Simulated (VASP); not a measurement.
Input of a VASP 6.6.1 run:

INCAR

```
PREC = Accurate
ENCUT = 520
EDIFF = 1E-7
ISMEAR = 1
SIGMA = 0.15
LREAL = Auto
LASPH = T
NELM = 80
ALGO = Normal
ISIF = 2
LWAVE = F
LCHARG = F
GGA = PE
NBANDS = 44
```

The input KPOINTS:

```
regular mesh
0
Gamma
  3 3 3
```

File POSCAR:

```
Be15B8
1.0
    0.0000000000      4.6920320000      4.6920320000
    4.6920320000      0.0000000000      4.6920320000
    4.6920320000      4.6920320000      0.0000000000
Be B
15 8
Direct
    0.1247891106      0.1242096175      0.1258707315
    0.3737041862      0.3731033804      0.3755754436
    0.1247920943      0.1242053550      0.6244943555
    0.3736969398      0.3731133974      0.8769590659
    0.1231125448      0.6227760169      0.1267346429
    0.3757671516      0.8754314762      0.3740828068
    0.3769379663      0.8766018646      0.8729109264
    0.6224756140      0.1221348235      0.1273690162
    0.8751308601      0.3747883646      0.3747163276
    0.6213009630      0.1209631563      0.6285438803
    0.9991083820      0.4987816579      0.7507328381
    0.6245399648      0.6244555664      0.1258779778
    0.8734467284      0.8733614775      0.3755767224
    0.6245399648      0.6244581239      0.6244924374
    0.8734519500      0.8733556165      0.8769621563
    0.0032366574     -0.0063406430      0.0012309166
   -0.0049944246      0.0039029998      0.5002246361
   -0.0008785106      0.4987836826      0.0237555925
   -0.0008813879      0.4987808054      0.4776963371
    0.4991204237     -0.0012173830      0.0011031468
    0.4991208500     -0.0012165305      0.5003505944
    0.4939997212      0.5028986375      0.0012296378
    0.5042417656      0.4946678752      0.5002238902
```

Potentials or basis: VASP PAW PBE potentials, release 64 (Be, B).

Command:

```bash
$ cat potpaw_PBE.64/Be/POTCAR potpaw_PBE.64/B/POTCAR > POTCAR
$ mpirun -np 1 vasp_std > vasp.out
```

(1) What does it give for the pressure?

(2) What does it give for the band gap on the k mesh?

Results:

(1) -8.7 GPa.

(2) none (metal or under the smearing width).

Caveat: the k mesh is coarse (spacing up to 0.39 Å⁻¹), so the values aren't converged.

Time and hardware: the PBE single point behind this (23 atoms in its input) took 6.2 min of wall time on one MPI rank of Intel Xeon Platinum 8559C (Emerald Rapids). The host was shared with other jobs.
